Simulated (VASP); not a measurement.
# CeIn5Rh (P4/mmm) in VASP: single point with BLYP

Aim: the single point of CeIn5Rh with BLYP.

Program: VASP 6.6.1. These are calculated values, not measurements. Logs are shortened: lines on timing, memory, paths and dates and some standing lists are left out, and cuts for length are marked.

## (1) The cell of the first run

It takes space group P4/mmm (No. 123, tetragonal). The conventional cell has a = 4.832 Å, b = 4.832 Å, c = 7.777 Å, α = 90.00°, β = 90.00°, γ = 90.00°. Within 4.5 Å of Ce (site symmetry 4/mmm) lie 12 In at 3.39 to 3.42 Å and 2 Rh at 3.89 Å. In (site symmetry 4/mmm) has 8 In at 3.39 Å and 4 Ce at 3.42 Å within 4.5 Å. Within 3.8 Å of In (site symmetry 2mm) lie 2 Rh at 2.85 Å and 7 In at 3.03 to 3.42 Å and 2 Ce at 3.39 Å. Within 3.9 Å of Rh (site symmetry 4/mmm) lie 8 In at 2.85 Å and 2 Ce at 3.89 Å.

## (2) Single point, BLYP, collinear spin, ferromagnetic start

The input, INCAR:

```
AGGAC = 1.0
AGGAX = 1.0
ALDAC = 0.0
ALDAX = 1.0
ALGO = Fast
EDIFF = 1E-6
ENCUT = 520
GGA = B5
ISIF = 2
ISMEAR = 1
ISPIN = 2
KPAR = 4
LASPH = T
LCHARG = T
LMAXMIX = 6
LORBIT = 11
LREAL = F
LVHAR = T
LWAVE = F
MAGMOM = 1 0 0 0 0 0 0
NBANDS = 59
NELM = 150
PREC = Accurate
SIGMA = 0.25
```

The input, KPOINTS:

```
k-points
0
Gamma
  8 8 4
```

The input, POSCAR:

```
CeIn5Rh
1.0
    4.8318080799      0.0000000000      0.0000000000
    0.0000000000      4.8318080799      0.0000000000
    0.0000000000      0.0000000000      7.7766707860
Ce In Rh
1 5 1
Direct
    0.0000000000      0.0000000000      0.0000000000
    0.5000000000      0.5000000000      0.0000000000
    0.5000000000      0.0000000000      0.6948748639
    0.0000000000      0.5000000000      0.3051251361
    0.5000000000      0.0000000000      0.3051251361
    0.0000000000      0.5000000000      0.6948748639
    0.0000000000      0.0000000000      0.5000000000
```

Potentials or basis: VASP PAW PBE potentials, release 64 (Ce, In_d, Rh_pv).

Launch:

```bash
$ cat potpaw_PBE.64/Ce/POTCAR potpaw_PBE.64/In_d/POTCAR potpaw_PBE.64/Rh_pv/POTCAR > POTCAR
$ mpirun -np 4 vasp_std > vasp.out
```

OUTCAR:

```text
EDIFF = 1E-6
   ENCUT = 520
   GGA = B5
   ISIF = 2
   ISMEAR = 1
   ISPIN = 2
   LASPH = T
   LORBIT = 11
   LREAL = F
   NELM = 150
   PREC = Accurate

 ion  position               nearest neighbor table
   1  0.000  0.000  0.000-   3 3.39   4 3.39   5 3.39   6 3.39   4 3.39   6 3.39   3 3.39   5 3.39
                             2 3.42   2 3.42   2 3.42   2 3.42
   2  0.500  0.500  0.000-   3 3.39   4 3.39   5 3.39   6 3.39   3 3.39   5 3.39   4 3.39   6 3.39
                             1 3.42   1 3.42   1 3.42   1 3.42
   3  0.500  0.000  0.695-   7 2.85   7 2.85   5 3.03   2 3.39   2 3.39   1 3.39   1 3.39   6 3.42
                             6 3.42   6 3.42   6 3.42
   4  0.000  0.500  0.305-   7 2.85   7 2.85   6 3.03   2 3.39   1 3.39   1 3.39   2 3.39   5 3.42
                             5 3.42   5 3.42   5 3.42
   5  0.500  0.000  0.305-   7 2.85   7 2.85   3 3.03   2 3.39   2 3.39   1 3.39   1 3.39   4 3.42
                             4 3.42   4 3.42   4 3.42
   6  0.000  0.500  0.695-   7 2.85   7 2.85   4 3.03   2 3.39   1 3.39   1 3.39   2 3.39   3 3.42
                             3 3.42   3 3.42   3 3.42
   7  0.000  0.000  0.500-   3 2.85   4 2.85   5 2.85   6 2.85   4 2.85   6 2.85   3 2.85   5 2.85

  LATTYP: Found a simple tetragonal cell.
 ALAT       =     4.8318080799
 C/A-ratio  =     1.6094742708

  Lattice vectors:

 A1 = (   4.8318080799,   0.0000000000,   0.0000000000)
 A2 = (   0.0000000000,   4.8318080799,   0.0000000000)
 A3 = (   0.0000000000,   0.0000000000,   7.7766707860)

Analysis of symmetry for initial positions (statically):
=====================================================================
 Subroutine PRICEL returns:
 Original cell was already a primitive cell.

 Routine SETGRP: Setting up the symmetry group for a
 simple tetragonal supercell.

 Subroutine GETGRP returns: Found 16 space group operations
 (whereof 16 operations were pure point group operations)
 out of a pool of 16 trial point group operations.

The static configuration has the point symmetry D_4h.

Analysis of symmetry for dynamics (positions and initial velocities):
=====================================================================
 Subroutine PRICEL returns:
 Original cell was already a primitive cell.

 Routine SETGRP: Setting up the symmetry group for a
 simple tetragonal supercell.

 Subroutine GETGRP returns: Found 16 space group operations
 (whereof 16 operations were pure point group operations)
 out of a pool of 16 trial point group operations.
[... 169 lines left out ...]
  ext. energy  EPLUGINS =         0.00000000
  ---------------------------------------------------
  free energy    TOTEN  =       -23.08247040 eV

  energy without entropy =      -23.07548536  energy(sigma->0) =      -23.08014205

 E-fermi :   7.8359     XC(G=0):  -9.7892

 val. band max:        7.8349723685   @ k =   0.0000   0.0000   0.0000
 cond. band min:       7.8372269372   @ k =   0.5000   0.0000   0.0000
 fundamental gap:      0.0022545686
 Fermi energy:         7.8359135611

 spin component 1

 k-point     1 :       0.0000    0.0000    0.0000
  band No.  band energies     occupation
      1     -37.7623      1.00000
      2     -37.7623      1.00000
      3     -37.7183      1.00000
      4     -26.9415      1.00000
      5      -9.8994      1.00000
      6      -9.8269      1.00000
[... 1453 lines left out ...]
     57      10.0187     -0.00000
     58      10.2679     -0.00000

 [... further k-points ...]

 spin component 2

 k-point     1 :       0.0000    0.0000    0.0000
  band No.  band energies     occupation
      1     -37.7769      1.00000
      2     -37.7769      1.00000
      3     -37.7322      1.00000
      4     -26.5350      1.00000
      5      -9.6022      1.00000
      6      -9.5010      1.00000
[... 1453 lines left out ...]
     57      10.1499     -0.00000
     58      10.4090     -0.00000

 [... further k-points ...]

 [bands above 58 left out]

------------------------ aborting loop because EDIFF is reached ----------------------------------------

  FORCE on cell =-STRESS in cart. coord.  units (eV):
  Direction    XX          YY          ZZ          XY          YZ          ZX
  --------------------------------------------------------------------------------------
  -------------------------------------------------------------------------------------
  Total        0.0319057      0.0319057      0.0625377      0.0000000      0.0000000      0.0000000
  in kB        0.2815570      0.2815570      0.5518730      0.0000000      0.0000000      0.0000000
  external PRESSURE =       0.3716623 kB  Pullay stress =       0.0000000 kB

 VOLUME and BASIS-vectors are now :
 -----------------------------------------------------------------------------
  energy-cutoff  :      520.00
  volume of cell :      181.56
      direct lattice vectors                 reciprocal lattice vectors
     4.831808080  0.000000000  0.000000000     0.206961863  0.000000000  0.000000000
     0.000000000  4.831808080  0.000000000     0.000000000  0.206961863  0.000000000
     0.000000000  0.000000000  7.776670786     0.000000000  0.000000000  0.128589730

 POSITION                                       TOTAL-FORCE (eV/Angst)
 -----------------------------------------------------------------------------------
      0.00000      0.00000      0.00000         0.000000     -0.000000      0.000000
      2.41590      2.41590      0.00000         0.000000     -0.000000      0.000000
      2.41590      0.00000      5.40381         0.000000     -0.000000      0.009703
      0.00000      2.41590      2.37286         0.000000      0.000000     -0.009703
      2.41590      0.00000      2.37286         0.000000     -0.000000     -0.009703
      0.00000      2.41590      5.40381        -0.000000      0.000000      0.009703
      0.00000      0.00000      3.88834         0.000000     -0.000000      0.000000
 -----------------------------------------------------------------------------------
    total drift:                                0.000000      0.000000      0.000000

  FREE ENERGIE OF THE ION-ELECTRON SYSTEM (eV)
  ---------------------------------------------------
  free  energy   TOTEN  =       -23.0824703992 eV

  energy  without entropy=      -23.0754853643  energy(sigma->0) =      -23.08014205

 total charge

# of ion       s       p       d       f       tot
--------------------------------------------------
    1        2.049   5.674   0.814   1.114   9.652
    2        0.958   0.626   9.842   0.000  11.426
    3        0.943   0.623   9.858   0.000  11.424
    4        0.943   0.623   9.858   0.000  11.424
    5        0.943   0.623   9.858   0.000  11.424
    6        0.943   0.623   9.858   0.000  11.424
    7        0.303   6.177   7.290   0.000  13.771
--------------------------------------------------
tot          7.081  14.971  57.377   1.114  80.543

 magnetization (x)

# of ion       s       p       d       f       tot
--------------------------------------------------
    1       -0.002  -0.002   0.032   0.869   0.896
    2       -0.001   0.015   0.000   0.000   0.014
    3       -0.002   0.007   0.000   0.000   0.005
    4       -0.002   0.007   0.000   0.000   0.005
    5       -0.002   0.007   0.000   0.000   0.005
    6       -0.002   0.007   0.000   0.000   0.005
    7       -0.002   0.003  -0.019   0.000  -0.018
--------------------------------------------------
tot         -0.014   0.044   0.014   0.869   0.913
```

stdout:

```text
POSCAR found type information on POSCAR CeInRh
 POSCAR found :  3 types and       7 ions
 scaLAPACK will be used
 -----------------------------------------------------------------------------
|                                                                             |
|                                                                             |
|     You enforced a specific xc type in the INCAR file but a different       |
|     I HOPE YOU KNOW WHAT YOU ARE DOING!                                     |
|                                                                             |
 -----------------------------------------------------------------------------

 LDA part: xc-table for (Slater(with rela. corr.)+VWN5), standard interpolation
 POSCAR, INCAR and KPOINTS ok, starting setup
 FFT: planning ... GRIDC
 FFT: planning ... GRID_SOFT
 FFT: planning ... GRID
 WAVECAR not read
 entering main loop
WARNING in EDDRMM: call to ZHEGV failed, returncode =   6  3     45
WARNING in EDDRMM: call to ZHEGV failed, returncode =   8  4     54
WARNING in EDDRMM: call to ZHEGV failed, returncode =   8  4     51
WARNING in EDDRMM: call to ZHEGV failed, returncode =   6  3     51
WARNING in EDDRMM: call to ZHEGV failed, returncode =   6  3     52
```

Run time: 9.4 min. Hardware: 4 MPI ranks of Intel Xeon 6975P-C (Granite Rapids), shared host; peak memory 0.86 GiB.

Results:

| Item | Value |
| --- | --- |
| Free energy | -23.0825 eV |
| Pressure | 0.0 GPa |
| Largest force | 0.010 eV/Å |
| Net moment | 1.04 μB per cell |
| Site moments | Ce +0.90; In +0.01; Rh -0.02 μB |
| Valence electrons inside the program's atomic spheres | Ce 9.65; In 11.43, 11.42 (each value once); Rh 13.77 |

Forces on the atoms (eV/Å):
```
Ce   0.000  0.000  0.000
In   0.000  0.000  0.000
In   0.000  0.000  0.010
In   0.000  0.000 -0.010
In   0.000  0.000 -0.010
In   0.000  0.000  0.010
Rh   0.000  0.000  0.000
```

Caveat: the magnetic or orbital state may not be the lowest; the PAW data sets were made with another functional, which shifts forces and pressure a little; spin-orbit coupling is left out, which moves the levels of the heavy elements; semilocal functionals describe open f shells poorly, which spoils levels, moments and volumes. The state reached can hang on the start; a lower one may exist.
